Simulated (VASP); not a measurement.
# Cs26H27 (a cell with a defect) (V_Cs) in VASP: single point with HSE06

Aim: the single point of Cs26H27 (a cell with a defect) (V_Cs) with HSE06.

Program: VASP 6.6.1. These are calculated values, not measurements. Logs are shortened: lines on timing, memory, paths and dates and some standing lists are left out, and cuts for length are marked.

## Step 1: The cell of the first run

The cell holds a defect, 53 atoms: a = 13.257 Å, b = 13.257 Å, c = 13.257 Å, α = 60.00°, β = 60.00°, γ = 60.00°.

## Step 2: Single point, HSE06

POSCAR

```
Cs26H27
1.0
    0.0000000000      9.3742958051      9.3742958051
    9.3742958051      0.0000000000      9.3742958051
    9.3742958051      9.3742958051      0.0000000000
Cs H
26 27
Direct
    0.0026984738      0.0029680188     -0.0035307884
    0.0005724618      0.0001533920      0.3318847240
    0.0003587053      0.0002545290      0.6659987711
    0.0030657254      0.3306472463     -0.0032773896
   -0.0072479080      0.3409083920      0.3325989956
    0.0030076467      0.3306034848      0.6684070639
   -0.0073913516      0.6666515145      0.0069113201
   -0.0075529686      0.6665324753      0.3328334084
    0.0006404382      0.6657905078      0.6662873739
    0.3309974456      0.0027500495     -0.0031706134
    0.3416099612     -0.0077581282      0.3326014504
    0.3307885905      0.0023648368      0.6689380692
    0.3336655695      0.3331691016     -0.0010838721
    0.3337665117      0.3327656755      0.3333179948
    0.3311554572      0.3305505751      0.6684373921
    0.3329595205      0.6675413440     -0.0004801845
    0.3412187892      0.6665383851      0.3328526879
    0.3416062972      0.6667426388      0.6580740327
    0.6671367078     -0.0075979203      0.0069992364
    0.6670358831     -0.0078262722      0.3327809281
    0.6660232690      0.0001719217      0.6664210634
    0.6676513379      0.3334333290     -0.0009691367
    0.6670977891      0.3411022900      0.3327048715
    0.6667860471      0.3409900001      0.6584197475
    0.6667329055      0.6667131287      0.0074647374
    0.6669913118      0.6665416573      0.6586243410
    0.1672518643      0.1667731658      0.1670047509
    0.1670543071      0.1667265561      0.4987019510
    0.1669362324      0.1668943425      0.8325478504
    0.1678097479      0.4994834256      0.1659523628
    0.1670393444      0.5008605187      0.4983875454
    0.1673264751      0.5006041827      0.8327509398
    0.1668875345      0.8328576321      0.1668774830
    0.1664184661      0.8336079037      0.4996039776
    0.1665078079      0.8325411226      0.8329820566
    0.5005694245      0.1670878917      0.1657447474
    0.5012498044      0.1664897454      0.4986693426
    0.5014196372      0.1665199309      0.8327854175
    0.5000090872      0.4997257766      0.1660284258
    0.4868926880      0.4864922859      0.5127485019
    0.5000045423      0.5000598709      0.8332941622
    0.4868086332      0.8468012703      0.1530380147
    0.4870969643      0.8465738596      0.5130529540
    0.5005150867      0.8326833070      0.8332621557
    0.8329476782      0.1669428075      0.1667076115
    0.8339298722      0.1661000993      0.4994483786
    0.8324865893      0.1666550873      0.8328509378
    0.8468441873      0.4867546379      0.1526237581
    0.8466265721      0.4867538881      0.5130536470
    0.8328500831      0.5006863746      0.8328612031
    0.8473593759      0.8466006978      0.1528608137
    0.8339322351      0.8335620268      0.4998836724
    0.8338497483      0.8335691440      0.8318749495
```

INCAR.step1

```
SYSTEM = Cs26H27
  PREC = Accurate
  ENCUT = 520
  EDIFF = 1E-5
  ISMEAR = 0
  SIGMA = 0.01
  LREAL = Auto
  LASPH = .True.
  NELM = 100
  ALGO = Normal
  ISIF = 2
  LWAVE = .True.
  LCHARG = .False.
  GGA = PE
  NELECT = 262.0
  NBANDS = 162
  LUSENCCL = .False.
```

INCAR.step2

```
SYSTEM = Cs26H27
  PREC = Accurate
  ENCUT = 520
  EDIFF = 1E-7
  ISMEAR = 0
  SIGMA = 0.01
  LREAL = Auto
  LASPH = .True.
  NELM = 100
  ALGO = Normal
  ISIF = 2
  LWAVE = .False.
  LCHARG = .False.
  GGA = PE
  LHFCALC = .True.
  HFSCREEN = 0.2079
  PRECFOCK = Fast
  ISTART = 1
  NELECT = 262.0
  NBANDS = 162
  LUSENCCL = .False.
```

KPOINTS

```
Automatic mesh
0
Gamma
  1 1 1
  0 0 0
```

Potentials or basis: VASP PAW PBE potentials, release 64 (Cs_sv, H).

Started as:

```
> cat potpaw_PBE.64/Cs_sv/POTCAR potpaw_PBE.64/H/POTCAR > POTCAR
> cp INCAR.step1 INCAR
> mpirun -np 1 vasp_gam > vasp.out
> cp INCAR.step2 INCAR
> mpirun -np 1 vasp_gam > vasp.out
```

OUTCAR:

```text
SYSTEM = Cs26H27
   PREC = Accurate
   ENCUT = 520
   EDIFF = 1E-7
   ISMEAR = 0
   LREAL = Auto
   LASPH = .True.
   NELM = 100
   ISIF = 2
   GGA = PE
   LHFCALC = .True.
   HFSCREEN = 0.2079
   PRECFOCK = Fast
   ISTART = 1
   NELECT = 262.0

 ion  position               nearest neighbor table
   1  0.003  0.003  0.996-
   2  0.001  0.000  0.332-
   3  0.000  0.000  0.666-
   4  0.003  0.331  0.997-
   5  0.993  0.341  0.333-
   6  0.003  0.331  0.668-
[... 45 lines left out ...]
  52  0.834  0.834  0.500-
  53  0.834  0.834  0.832-

  LATTYP: Found a face centered cubic cell.
 ALAT       =    18.7485916102

  Lattice vectors:

 A1 = (   0.0000000000,   9.3742958051,   9.3742958051)
 A2 = (   9.3742958051,   0.0000000000,   9.3742958051)
 A3 = (   9.3742958051,   9.3742958051,   0.0000000000)

Analysis of symmetry for initial positions (statically):
=====================================================================
 Subroutine PRICEL returns:
 Original cell was already a primitive cell.

 Routine SETGRP: Setting up the symmetry group for a
 face centered cubic supercell.

 Subroutine GETGRP returns: Found  1 space group operations
 (whereof  1 operations were pure point group operations)
 out of a pool of 48 trial point group operations.

The static configuration has the point symmetry C_1 .

Analysis of symmetry for dynamics (positions and initial velocities):
=====================================================================
 Subroutine PRICEL returns:
 Original cell was already a primitive cell.

 Routine SETGRP: Setting up the symmetry group for a
 face centered cubic supercell.

 Subroutine GETGRP returns: Found  1 space group operations
 (whereof  1 operations were pure point group operations)
 out of a pool of 48 trial point group operations.

The dynamic configuration has the point symmetry C_1 .

 Subroutine INISYM returns: Found  1 space group operations
 (whereof  1 operations are pure point group operations),
 and found     1 'primitive' translations

----------------------------------------------------------------------------------------

                                     Primitive cell

  volume of cell :    1647.5779

  direct lattice vectors                    reciprocal lattice vectors
     0.000000000  9.374295805  9.374295805    -0.053337340  0.053337340  0.053337340
     9.374295805  0.000000000  9.374295805     0.053337340 -0.053337340  0.053337340
     9.374295805  9.374295805  0.000000000     0.053337340  0.053337340 -0.053337340

  length of vectors
    13.257256265 13.257256265 13.257256265     0.092382982  0.092382982  0.092382982

  position of ions in fractional coordinates (direct lattice)
     0.002698474  0.002968019  0.996469212
     0.000572462  0.000153392  0.331884724
     0.000358705  0.000254529  0.665998771
     0.003065725  0.330647246  0.996722610
     0.992752092  0.340908392  0.332598996
     0.003007647  0.330603485  0.668407064
[... 45 lines left out ...]
     0.833932235  0.833562027  0.499883672
     0.833849748  0.833569144  0.831874949

  ion indices of the primitive-cell ions
   primitive index   ion index
                 1           1
                 2           2
                 3           3
                 4           4
                 5           5
                 6           6
[... 45 lines left out ...]
                52          52
                53          53

----------------------------------------------------------------------------------------

 KPOINTS: Automatic mesh

Automatic generation of k-mesh.
 Grid dimensions read from file:
 generate k-points for:    1    1    1

 Generating k-lattice:

  Cartesian coordinates                     Fractional coordinates (reciprocal lattice)
    -0.053337340  0.053337340  0.053337340     1.000000000  0.000000000  0.000000000
     0.053337340 -0.053337340  0.053337340     0.000000000  1.000000000  0.000000000
     0.053337340  0.053337340 -0.053337340     0.000000000  0.000000000  1.000000000

  Length of vectors
     0.092382982  0.092382982  0.092382982

  Shift w.r.t. Gamma in fractional coordinates (k-lattice)
     0.000000000  0.000000000  0.000000000

 Subroutine IBZKPT returns following result:
 ===========================================

 Found      1 irreducible k-points:

 Following reciprocal coordinates:
            Coordinates               Weight
  0.000000  0.000000  0.000000      1.000000
   k-points           NKPTS =      1   k-points in BZ     NKDIM =      1   number of bands    NBANDS=    162
   number of dos      NEDOS =    301   number of ions     NIONS =     53
   total plane-waves  NPLWV = ******
   dimension x,y,z NGX =   100 NGY =  100 NGZ =  100
   dimension x,y,z NGXF=   200 NGYF=  200 NGZF=  200
   ions per type =              26  27
   NGX,Y,Z   is equivalent  to a cutoff of  12.54, 12.54, 12.54 a.u.
   NGXF,Y,Z  is equivalent  to a cutoff of  25.08, 25.08, 25.08 a.u.
 SYSTEM =  Cs26H27
   PREC   = accura    normal or accurate (medium, high low for compatibility)
   ISTART =      1    job   : 0-new  1-cont  2-samecut
   ICHARG =      0    charge: 1-file 2-atom 10-const
   ISPIN  =      1    spin polarized calculation?
   LNONCOLLINEAR =      F non collinear calculations
   LSORBIT =      F    spin-orbit coupling
   LASPH  =      T    aspherical Exc in radial PAW
   ENCUT  =  520.0 eV  38.22 Ry    6.18 a.u.  24.65 24.65 24.65*2*pi/ulx,y,z
   NELM   =    100;   NELMIN=  2; NELMDL=  0     # of ELM steps
   EDIFF  = 0.1E-06   stopping-criterion for ELM
   LREAL  =      T    real-space projection
   EDIFFG = 0.1E-05   stopping-criterion for IOM
   NSW    =      0    number of steps for IOM
   IBRION =     -1    ionic relax: 0-MD 1-quasi-New 2-CG
   NFREE  =      0    steps in history (QN), initial steepest desc. (CG)
   ISIF   =      2    stress and relaxation
   ISYM   =      3    0-nonsym 1-usesym 2-fastsym
   POTIM  = 0.5000    time-step for ionic-motion
   TEBEG  =    0.0;   TEEND  =   0.0 temperature during run
   PSTRESS=    0.0 pullay stress
   NELECT =     262.0000    total number of electrons
   NUPDOWN=      -1.0000    fix difference up-down
   EMIN   =  10.00;   EMAX   =-10.00  energy-range for DOS
   EFERMI =   0.00;   METHOD = LEGACY
   ISMEAR =     0;   SIGMA  =   0.01  broadening in eV -4-tet -1-fermi 0-gaus
   EFERMI_NEDOS =   21; number of points for ismear=-14 and -15
   IALGO  =     38    algorithm
   IMIX   =      1    mixing-type and parameters
     AMIX     =   0.40;   BMIX     =  1.00
     AMIX_MAG =   1.60;   BMIX_MAG =  1.00
  volume/ion in A,a.u.               =      31.09       209.78
  Fermi-wavevector in a.u.,A,eV,Ry     =   0.886938  1.676070 10.703146  0.786659
  Thomas-Fermi vector in A             =   2.008170
   LORBIT       =      0    0 simple, 1 ext, 2 COOP (PROOUT), +10 PAW based schemes
   GGA     = PE    functional components
   LHFCALC =     T    Hartree Fock is set to
   PRECFOCK=fast      Normal, Fast or Accurate (Low or Medium for compatibility)
   ENCUT4O =  -1.0   cutoff for four orbital integrals eV
   NKREDX  =     1    reduce k-point grid by
   NKREDY  =     1    reduce k-point grid by
   NKREDZ  =     1    reduce k-point grid by
   AEXX    =    0.2500 exact exchange contribution
   HFSCREEN=    0.2079 screening length (either q_TF or 0.3 A-1)
   HFSCREENC=   0.2079 screening length for correlation (either q_TF or 0.3 A-1)
   ENCUTFOCK=  -1.0 apply spherical cutoff to Coloumb kernel
   IVDW    =     0    specifies the selected vdW correction
   LEPSILON=     F    determine dielectric tensor
   LRPA    =     F    only Hartree local field effects (RPA)
 non-spin polarized calculation
 Gauss-broadening in eV      SIGMA  =   0.01
  energy-cutoff  :      520.00
  volume of cell :     1647.58
 maximum number of plane-waves:     22188
 NGX is ok and might be reduce to    98
  NGX = 50; NGY = 50; NGZ = 50

 number of electron     261.9999994 magnetization

 Free energy of the ion-electron system (eV)
  ---------------------------------------------------
  ext. energy  EPLUGINS =         0.00000000
  ---------------------------------------------------
  free energy    TOTEN  =      -136.96517442 eV

  energy without entropy =     -136.96517442  energy(sigma->0) =     -136.96517442

 E-fermi :  -0.6087     XC(G=0):  -6.1561

 val. band max:       -0.7242556800   @ k =   0.0000   0.0000   0.0000
 cond. band min:       3.2232955025   @ k =   0.0000   0.0000   0.0000
 fundamental gap:      3.9475511825
 Fermi energy:        -0.6087206943

 k-point     1 :       0.0000    0.0000    0.0000
  band No.  band energies     occupation
      1     -23.3913      2.00000
      2     -23.3563      2.00000
      3     -23.3293      2.00000
      4     -23.3287      2.00000
      5     -23.3284      2.00000
      6     -23.3259      2.00000
[... 135 lines left out ...]
    142       3.8876      0.00000
    143       3.9211      0.00000
 [bands above 143 left out]

------------------------ aborting loop because EDIFF is reached ----------------------------------------

  FORCE on cell =-STRESS in cart. coord.  units (eV):
  Direction    XX          YY          ZZ          XY          YZ          ZX
  --------------------------------------------------------------------------------------
  -------------------------------------------------------------------------------------
  Total       10.7801148     10.7854981     10.8003653      0.1264223      0.1316468      0.1291824
  in kB       10.4830586     10.4882936     10.5027511      0.1229386      0.1280192      0.1256227
  external PRESSURE =      10.4913677 kB  Pullay stress =       0.0000000 kB

 VOLUME and BASIS-vectors are now :
 -----------------------------------------------------------------------------
  energy-cutoff  :      520.00
  volume of cell :     1647.58
      direct lattice vectors                 reciprocal lattice vectors
     0.000000000  9.374295805  9.374295805    -0.053337340  0.053337340  0.053337340
     9.374295805  0.000000000  9.374295805     0.053337340 -0.053337340  0.053337340
     9.374295805  9.374295805  0.000000000     0.053337340  0.053337340 -0.053337340

 POSITION                                       TOTAL-FORCE (eV/Angst)
 -----------------------------------------------------------------------------------
      9.36902      9.36649      0.05312         0.000433      0.002788      0.010176
      3.11262      3.11655      0.00680         0.002969      0.001283      0.000895
      6.24566      6.24663      0.00575         0.001425      0.002402      0.001433
     12.44316      9.37231      3.12832        -0.008040      0.000454      0.001480
      6.31366     12.42423     12.50213         0.010478     -0.007105      0.000671
      9.36502      6.29404      3.12737         0.003595      0.011151     -0.000223
[... 45 lines left out ...]
     12.50011     12.50358     15.63158        -0.000125      0.000968      0.002087
     15.61237     15.61500     15.63088        -0.001931     -0.001040      0.001618
 -----------------------------------------------------------------------------------
    total drift:                               -0.000543     -0.000034     -0.006583

  FREE ENERGIE OF THE ION-ELECTRON SYSTEM (eV)
  ---------------------------------------------------
  free  energy   TOTEN  =      -136.9651744162 eV

  energy  without entropy=     -136.9651744162  energy(sigma->0) =     -136.96517442
```

It took 9.9 min on 1 × NVIDIA H100 80GB with 1 thread of AMD EPYC 7R13 (Zen 3), shared host; peak memory 2 GiB.

Results:

```yaml
Free_energy: -136.9652 eV
Largest_force: 0.027 eV/Å
```

Forces on the atoms (eV/Å):
```
Cs   0.000  0.003  0.010
Cs   0.003  0.001  0.001
Cs   0.001  0.002  0.001
Cs  -0.008  0.000  0.001
Cs   0.010 -0.007  0.001
Cs   0.004  0.011  0.000
Cs   0.008  0.002 -0.007
Cs   0.000 -0.006 -0.006
Cs   0.002  0.001  0.001
Cs   0.002 -0.010  0.000
Cs  -0.004  0.008  0.000
Cs   0.011  0.000  0.003
Cs   0.002  0.002 -0.001
Cs   0.002 -0.001  0.000
Cs   0.003  0.001 -0.010
Cs  -0.003  0.000  0.000
Cs   0.001  0.006  0.009
Cs  -0.006  0.000  0.004
Cs  -0.002  0.008 -0.010
Cs  -0.006  0.002 -0.006
Cs  -0.001  0.002  0.003
Cs   0.000  0.001 -0.002
Cs   0.006  0.000  0.005
Cs   0.000 -0.007  0.009
Cs   0.005  0.005  0.002
Cs  -0.005 -0.007  0.002
H    0.002  0.001 -0.002
H   -0.005 -0.005 -0.002
H   -0.001  0.002 -0.002
H   -0.001  0.000  0.003
H   -0.001 -0.002  0.001
H    0.003 -0.003  0.003
H   -0.002  0.002 -0.005
H    0.002 -0.004 -0.004
H   -0.005  0.000 -0.001
H    0.004 -0.005  0.003
H   -0.004 -0.001  0.002
H    0.000  0.000  0.002
H   -0.003 -0.004 -0.002
H    0.002  0.000  0.025
H    0.004  0.004 -0.003
H   -0.003  0.023  0.000
H   -0.025 -0.002  0.001
H   -0.007  0.004  0.002
H    0.002  0.000 -0.006
H   -0.003  0.003 -0.005
H   -0.001 -0.003  0.001
H    0.023  0.003  0.001
H   -0.004 -0.025  0.001
H    0.003 -0.003  0.002
H   -0.002 -0.004 -0.026
H    0.000  0.001  0.002
H   -0.002 -0.001  0.002
```

Caveat: the k points lie up to 0.58 Å⁻¹ apart; the cell carries a net charge on a neutralising background, which shifts energy and pressure; the cell is charged against a uniform background, so pressure and absolute levels hang on convention; the PAW data sets were made with another functional, which shifts forces and pressure a little; spin-orbit coupling is left out, which moves the levels of the heavy elements.
